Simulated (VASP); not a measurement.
# Ta2O5 (P1) in VASP: single point with PBEsol

Aim: the single point of Ta2O5 with PBEsol.

Program: VASP 6.6.1. These are calculated values, not measurements. Logs are shortened: lines on timing, memory, paths and dates and some standing lists are left out, and cuts for length are marked.

**1. The cell of the first run**

The typed cell holds 7 atoms: a = 3.901 Å, b = 3.901 Å, c = 5.749 Å, α = 110.49°, β = 110.49°, γ = 81.18°.

**2. Single point, PBEsol (atom 5 (O) moved +0.083 Å towards its neighbour atom 1 (Ta) at 2.147 Å)**

Input file INCAR:

```
PREC = Accurate ; ENCUT = 700
EDIFF = 1E-6 ; ISMEAR = 0
SIGMA = 0.05 ; LREAL = False
LASPH = True ; NELM = 120
ALGO = Normal ; ISIF = 2
LWAVE = False ; LCHARG = False
GGA = PS ; NBANDS = 37
GGA_COMPAT = False
```

Input file KPOINTS:

```
Automatic mesh
0
Gamma
  8 8 6
```

Input file POSCAR:

```
Ta2O5
1.0
    2.9621467559     -2.5380406594      0.0166874682
    2.9621467559      2.5380406594      0.0166874682
   -2.6788125954      0.0000000000      5.0872750641
Ta O
2 5
Direct
    0.2312115468      0.1509661098      0.2922341406
    0.8490338902      0.7687884532      0.7077658594
    0.6331897694      0.2241584648      0.6514832749
    0.2412721201      0.1119475761      0.9563142977
    0.2707994418      0.7052253132      0.4919374276
    0.8880524239      0.7587278799      0.0436857023
    0.7758415352      0.3668102306      0.3485167251
```

Potentials or basis: VASP PAW PBE potentials, release 64 (Ta_sv_GW, O).

On the command line:

```sh
cat potpaw_PBE.64/Ta_sv_GW/POTCAR potpaw_PBE.64/O/POTCAR > POTCAR
mpirun -np 1 vasp_std > vasp.out
```

OUTCAR:

```text
PREC = Accurate
   ENCUT = 700
   EDIFF = 1E-6
   ISMEAR = 0
   LREAL = False
   LASPH = True
   NELM = 120
   ISIF = 2
   GGA = PS

 ion  position               nearest neighbor table
   1  0.231  0.151  0.292-   4 1.90   7 1.93   6 1.98   5 2.06   3 2.06   7 2.28   5 2.36   2 3.07

   2  0.849  0.769  0.708-   6 1.90   3 1.93   4 1.98   7 2.06   5 2.16   3 2.28   5 2.32   1 3.07

   3  0.633  0.224  0.651-   2 1.93   1 2.06   2 2.28
   4  0.241  0.112  0.956-   1 1.90   2 1.98
   5  0.271  0.705  0.492-   1 2.06   2 2.16   2 2.32   1 2.36
   6  0.888  0.759  0.044-   2 1.90   1 1.98
   7  0.776  0.367  0.349-   1 1.93   2 2.06   1 2.28

  LATTYP: Found a base centered monoclinic cell.
 ALAT       =     5.9243875211
 B/A-ratio  =     0.8568111557
 C/A-ratio  =     0.9704749920
 COS(beta)  =    -0.4609313626

  Lattice vectors:

 A1 = (   2.9621467559,  -2.5380406594,   0.0166874682)
 A2 = (   2.9621467559,   2.5380406594,   0.0166874682)
 A3 = (  -2.6788125954,   0.0000000000,   5.0872750641)

Analysis of symmetry for initial positions (statically):
=====================================================================
 Subroutine PRICEL returns:
 Original cell was already a primitive cell.

 Routine SETGRP: Setting up the symmetry group for a
 base centered monoclinic supercell.

 Subroutine GETGRP returns: Found  1 space group operations
 (whereof  1 operations were pure point group operations)
 out of a pool of  4 trial point group operations.

The static configuration has the point symmetry C_1 .

Analysis of symmetry for dynamics (positions and initial velocities):
=====================================================================
 Subroutine PRICEL returns:
 Original cell was already a primitive cell.

 Routine SETGRP: Setting up the symmetry group for a
 base centered monoclinic supercell.

 Subroutine GETGRP returns: Found  1 space group operations
 (whereof  1 operations were pure point group operations)
 out of a pool of  4 trial point group operations.

The dynamic configuration has the point symmetry C_1 .

 Subroutine INISYM returns: Found  1 space group operations
 (whereof  1 operations are pure point group operations),
 and found     1 'primitive' translations

----------------------------------------------------------------------------------------

                                     Primitive cell

  volume of cell :      76.7197

  direct lattice vectors                    reciprocal lattice vectors
     2.962146756 -2.538040659  0.016687468     0.168297248 -0.197002360  0.088620486
     2.962146756  2.538040659  0.016687468     0.168297248  0.197002360  0.088620486
    -2.678812595  0.000000000  5.087275064    -0.001104110  0.000000000  0.195987495

  length of vectors
     3.900800208  3.900800208  5.749469932     0.273838427  0.273838427  0.195990605

  position of ions in fractional coordinates (direct lattice)
     0.231211547  0.150966110  0.292234141
     0.849033890  0.768788453  0.707765859
     0.633189769  0.224158465  0.651483275
     0.241272120  0.111947576  0.956314298
     0.270799442  0.705225313  0.491937428
     0.888052424  0.758727880  0.043685702
     0.775841535  0.366810231  0.348516725

  ion indices of the primitive-cell ions
   primitive index   ion index
                 1           1
                 2           2
                 3           3
                 4           4
                 5           5
                 6           6
                 7           7

----------------------------------------------------------------------------------------

 KPOINTS: Automatic mesh

Automatic generation of k-mesh.
 Grid dimensions read from file:
 generate k-points for:    8    8    6

 Generating k-lattice:

  Cartesian coordinates                     Fractional coordinates (reciprocal lattice)
     0.021037156 -0.024625295  0.011077561     0.125000000  0.000000000 -0.000000000
     0.021037156  0.024625295  0.011077561     0.000000000  0.125000000 -0.000000000
    -0.000184018  0.000000000  0.032664583     0.000000000  0.000000000  0.166666667

  Length of vectors
     0.034229803  0.034229803  0.032665101

  Shift w.r.t. Gamma in fractional coordinates (k-lattice)
     0.000000000  0.000000000  0.000000000

 Subroutine IBZKPT returns following result:
 ===========================================

 Found    196 irreducible k-points:

 Following reciprocal coordinates:
            Coordinates               Weight
  0.000000  0.000000  0.000000      1.000000
  0.125000  0.000000  0.000000      2.000000
 -0.000000 -0.125000  0.000000      2.000000
  0.250000  0.000000  0.000000      2.000000
 -0.000000 -0.250000  0.000000      2.000000
  0.375000  0.000000  0.000000      2.000000
[... 16 lines left out ...]
  0.375000  0.250000 -0.000000      2.000000
 -0.250000 -0.375000  0.000000      2.000000
 [... further k-points ...]
   k-points           NKPTS =    196   k-points in BZ     NKDIM =    196   number of bands    NBANDS=     37
   number of dos      NEDOS =    301   number of ions     NIONS =      7
   total plane-waves  NPLWV =  64800
   dimension x,y,z NGX =    36 NGY =   36 NGZ =   50
   dimension x,y,z NGXF=    72 NGYF=   72 NGZF=  100
   ions per type =               2   5
   NGX,Y,Z   is equivalent  to a cutoff of  15.34, 15.34, 14.46 a.u.
   NGXF,Y,Z  is equivalent  to a cutoff of  30.69, 30.69, 28.92 a.u.
 SYSTEM =  unknown system
   PREC   = accura    normal or accurate (medium, high low for compatibility)
   ISTART =      0    job   : 0-new  1-cont  2-samecut
   ICHARG =      2    charge: 1-file 2-atom 10-const
   ISPIN  =      1    spin polarized calculation?
   LNONCOLLINEAR =      F non collinear calculations
   LSORBIT =      F    spin-orbit coupling
   LASPH  =      T    aspherical Exc in radial PAW
   ENCUT  =  700.0 eV  51.45 Ry    7.17 a.u.   8.42  8.42 12.40*2*pi/ulx,y,z
   NELM   =    120;   NELMIN=  2; NELMDL= -5     # of ELM steps
   EDIFF  = 0.1E-05   stopping-criterion for ELM
   LREAL  =      F    real-space projection
   EDIFFG = 0.1E-04   stopping-criterion for IOM
   NSW    =      0    number of steps for IOM
   IBRION =     -1    ionic relax: 0-MD 1-quasi-New 2-CG
   NFREE  =      0    steps in history (QN), initial steepest desc. (CG)
   ISIF   =      2    stress and relaxation
   ISYM   =      2    0-nonsym 1-usesym 2-fastsym
   POTIM  = 0.5000    time-step for ionic-motion
   TEBEG  =    0.0;   TEEND  =   0.0 temperature during run
   PSTRESS=    0.0 pullay stress
   NELECT =      56.0000    total number of electrons
   NUPDOWN=      -1.0000    fix difference up-down
   EMIN   =  10.00;   EMAX   =-10.00  energy-range for DOS
   EFERMI =   0.00;   METHOD = LEGACY
   ISMEAR =     0;   SIGMA  =   0.05  broadening in eV -4-tet -1-fermi 0-gaus
   EFERMI_NEDOS =   21; number of points for ismear=-14 and -15
   IALGO  =     38    algorithm
   IMIX   =      4    mixing-type and parameters
     AMIX     =   0.40;   BMIX     =  1.00
     AMIX_MAG =   1.60;   BMIX_MAG =  1.00
  volume/ion in A,a.u.               =      10.96        73.96
  Fermi-wavevector in a.u.,A,eV,Ry     =   1.474015  2.785485 29.561655  2.172720
  Thomas-Fermi vector in A             =   2.588838
   LORBIT       =      0    0 simple, 1 ext, 2 COOP (PROOUT), +10 PAW based schemes
   GGA     = PS    functional components
   LHFCALC =     F    Hartree Fock is set to
   AEXX    =    0.0000 exact exchange contribution
   IVDW    =     0    specifies the selected vdW correction
   LEPSILON=     F    determine dielectric tensor
   LRPA    =     F    only Hartree local field effects (RPA)
 non-spin polarized calculation
 Gauss-broadening in eV      SIGMA  =   0.05
  energy-cutoff  :      700.00
  volume of cell :       76.72
 maximum number of plane-waves:      3247
 NGX is ok and might be reduce to    36
   NGX = 17   NGY = 17   NGZ = 25

 number of electron      56.0000000 magnetization

 Free energy of the ion-electron system (eV)
  ---------------------------------------------------
  ext. energy  EPLUGINS =         0.00000000
  ---------------------------------------------------
  free energy    TOTEN  =       -73.75314505 eV

  energy without entropy =      -73.75314505  energy(sigma->0) =      -73.75314505

 E-fermi :   5.9732     XC(G=0): -11.9866

 val. band max:        5.6090623464   @ k =   0.5000   0.5000   0.5000
 cond. band min:       7.9989809439   @ k =   0.0000   0.5000   0.0000
 fundamental gap:      2.3899185974
 Fermi energy:         5.9731966348

 k-point     1 :       0.0000    0.0000    0.0000
  band No.  band energies     occupation
      1     -62.4348      2.00000
      2     -62.3714      2.00000
      3     -29.2234      2.00000
      4     -29.0332      2.00000
      5     -28.8874      2.00000
      6     -28.8686      2.00000
[... 29 lines left out ...]
     36      12.0019      0.00000
     37      13.2459      0.00000

 k-point     2 :       0.1250    0.0000    0.0000
  band No.  band energies     occupation
      1     -62.4344      2.00000
      2     -62.3716      2.00000
      3     -29.2131      2.00000
      4     -29.0362      2.00000
      5     -28.8932      2.00000
      6     -28.8747      2.00000
[... 29 lines left out ...]
     36      12.0441      0.00000
     37      13.1527      0.00000

 k-point     3 :      -0.0000   -0.1250    0.0000
  band No.  band energies     occupation
      1     -62.4344      2.00000
      2     -62.3716      2.00000
      3     -29.2132      2.00000
      4     -29.0363      2.00000
      5     -28.8964      2.00000
      6     -28.8731      2.00000
[... 29 lines left out ...]
     36      12.0972      0.00000
     37      13.1007      0.00000

 k-point     4 :       0.2500    0.0000    0.0000
  band No.  band energies     occupation
      1     -62.4334      2.00000
      2     -62.3721      2.00000
      3     -29.1867      2.00000
      4     -29.0425      2.00000
      5     -28.9073      2.00000
      6     -28.8933      2.00000
[... 29 lines left out ...]
     36      12.2441      0.00000
     37      13.0604      0.00000
[... 683 lines left out ...]
      1     -62.4321      2.00000
      2     -62.3727      2.00000
      3     -29.1213      2.00000
      4     -29.0788      2.00000
      5     -28.9295      2.00000
      6     -28.8957      2.00000
[... 29 lines left out ...]
     36      12.2462      0.00000
     37      12.6587      0.00000

 k-point    23 :       0.3750    0.2500   -0.0000
  band No.  band energies     occupation
      1     -62.4315      2.00000
      2     -62.3727      2.00000
      3     -29.1254      2.00000
      4     -29.0775      2.00000
      5     -28.9408      2.00000
      6     -28.9085      2.00000
[... 29 lines left out ...]
     36      12.1768      0.00000
     37      12.7930      0.00000

 k-point    24 :      -0.2500   -0.3750    0.0000
  band No.  band energies     occupation
      1     -62.4314      2.00000
      2     -62.3728      2.00000
      3     -29.1323      2.00000
      4     -29.0671      2.00000
      5     -28.9498      2.00000
      6     -28.9097      2.00000
[... 29 lines left out ...]
     36      12.2520      0.00000
     37      12.7364      0.00000

 [... further k-points ...]

------------------------ aborting loop because EDIFF is reached ----------------------------------------

  FORCE on cell =-STRESS in cart. coord.  units (eV):
  Direction    XX          YY          ZZ          XY          YZ          ZX
  --------------------------------------------------------------------------------------
  -------------------------------------------------------------------------------------
  Total        0.4291905      1.0595059      0.3059871      0.0789772     -0.3269523      0.0541325
  in kB        8.9630098     22.1262188      6.3900894      1.6493213     -6.8279157      1.1304779
  external PRESSURE =      12.4931060 kB  Pullay stress =       0.0000000 kB

 VOLUME and BASIS-vectors are now :
 -----------------------------------------------------------------------------
  energy-cutoff  :      700.00
  volume of cell :       76.72
      direct lattice vectors                 reciprocal lattice vectors
     2.962146756 -2.538040659  0.016687468     0.168297248 -0.197002360  0.088620486
     2.962146756  2.538040659  0.016687468     0.168297248  0.197002360  0.088620486
    -2.678812595  0.000000000  5.087275064    -0.001104110  0.000000000  0.195987495

 POSITION                                       TOTAL-FORCE (eV/Angst)
 -----------------------------------------------------------------------------------
      0.34923     -0.20367      1.49305        -0.093824     -0.484274     -0.164978
      2.89626     -0.20367      3.62760        -0.085529     -0.133534     -0.081824
      0.79439     -1.03814      3.32858        -0.491840     -0.295671     -0.033731
     -1.51550     -0.32823      4.87093         0.105652     -0.047269     -0.245230
      1.57332      1.10259      2.51891         0.979310      0.839427      0.756777
      4.76098     -0.32823      0.24972        -0.113767      0.083502     -0.129741
      2.45109     -1.03814      1.79207        -0.300002      0.037819     -0.101273
 -----------------------------------------------------------------------------------
    total drift:                                0.000021     -0.000433      0.000032

  FREE ENERGIE OF THE ION-ELECTRON SYSTEM (eV)
  ---------------------------------------------------
  free  energy   TOTEN  =       -73.7531450549 eV

  energy  without entropy=      -73.7531450549  energy(sigma->0) =      -73.75314505
```

Wall time 7.8 min (1 thread of Intel Xeon 6975P-C (Granite Rapids), shared host); peak memory 0.75 GiB.

What came out:

| Quantity | Value |
| --- | --- |
| Free energy | -73.7531 eV |
| Pressure | 1.2 GPa |
| Largest force | 1.495 eV/Å |
| Band gap on the k mesh | 2.39 eV (least direct gap 2.86 eV) |

Forces in eV/Å, atoms in the order of the input:
```
Ta  -0.094 -0.484 -0.165
Ta  -0.086 -0.134 -0.082
O   -0.492 -0.296 -0.034
O    0.106 -0.047 -0.245
O    0.979  0.839  0.757
O   -0.114  0.084 -0.130
O   -0.300  0.038 -0.101
```

Stress tensor (GPa, compression positive):
```
 0.90  0.16  0.11
 0.16  2.21 -0.68
 0.11 -0.68  0.64
```

Caveat: the cell differs from its parent crystal (atom 5 (O) moved +0.083 Å towards its neighbour atom 1 (Ta) at 2.147 Å); the PAW data sets were made with another functional, which shifts forces and pressure a little; spin-orbit coupling is left out, which moves the levels of the heavy elements. A k mesh can miss the band edges.
